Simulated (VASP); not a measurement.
EuAl4Si2Rh:

```
Eu Rh Si Al
1.0
     4.17600    0.00000    0.00000
     0.00000    4.17600    0.00000
     0.00000    0.00000    8.28900
Eu Rh Si Al
1 1 2 4
Direct
  0.00000 0.00000 0.50000
  0.00000 0.00000 0.00000
  0.50000 0.50000 0.64260
  0.50000 0.50000 0.35740
  0.50000 0.00000 0.83200
  0.00000 0.50000 0.83200
  0.50000 0.00000 0.16800
  0.00000 0.50000 0.16800
```

```yaml
Program: VASP 6.6.1
Task: single point
Functional: PBE
Potentials_or_basis: VASP PAW PBE potentials, release 64 (Eu, Rh_pv, Si, Al)
Cutoff: 520 eV
k_mesh: 7 × 7 × 4
Occupations: fermi-dirac, width 0.05 eV
Spin: collinear spin, ferromagnetic start
Starting_moments: "[7.0, 0.6, 0.0, 0.0, 0.0, 0.0, 0.0, 0.0] μB"
```

On this cell: pressure 0.1 GPa; largest force 0.109 eV/Å; net moment 6.90 μB per cell; site moments Eu +6.51; Rh +0.00; Si -0.01; Al -0.00 μB; band gap on the k mesh none (metal or under the smearing width).

The same run follows on a disturbed copy (atoms moved at random, drawn with an rms of 0.05 Å):

```
CELL_PARAMETERS angstrom
4.17600 0.00000 0.00000
0.00000 4.17600 0.00000
0.00000 0.00000 8.28900
ATOMIC_POSITIONS crystal
Eu 0.00897 0.98760 0.49831
Rh 0.00043 0.99711 0.99768
Si 0.51109 0.49849 0.64503
Si 0.49453 0.48735 0.35922
Al 0.50011 0.99057 0.82895
Al 0.00135 0.49311 0.82642
Al 0.49663 0.00664 0.16704
Al 0.99571 0.49457 0.17178
```

Q: What does the disturbed cell give?

A: The energy (extrapolated to zero smearing) moves by +5.6 meV/atom; pressure -0.1 GPa; largest force 0.566 eV/Å; net moment 6.91 μB per cell; site moments Eu +6.51; Rh +0.00; Si -0.01; Al -0.00 μB; band gap on the k mesh none (metal or under the smearing width).

Forces in eV/Å, atoms in the order of the input:
```
Eu  -0.136  0.092  0.039
Rh  -0.086 -0.119  0.160
Si  -0.190 -0.223 -0.484
Si   0.153  0.272  0.090
Al   0.008  0.165  0.144
Al   0.158  0.036  0.347
Al   0.115 -0.359 -0.026
Al  -0.021  0.134 -0.271
```

Stress tensor (GPa, compression positive):
```
 0.52 -0.01  0.18
-0.01 -0.06  0.28
 0.18  0.28 -0.68
```

Caveats: spin-orbit coupling is left out, which moves the levels of the heavy elements; without U or exact exchange the f levels are misplaced, which can close gaps and shift moments and volumes.

Cost: of two timed runs behind this (PBE single point; inputs of 8 atoms), the shorter needed 4.3 min of wall time and the longer 15 min, on one MPI rank of AMD EPYC 9R45 (Zen 5). Launch command: `mpirun -np 1 vasp_std > vasp.out`. The hosts were shared with other jobs.
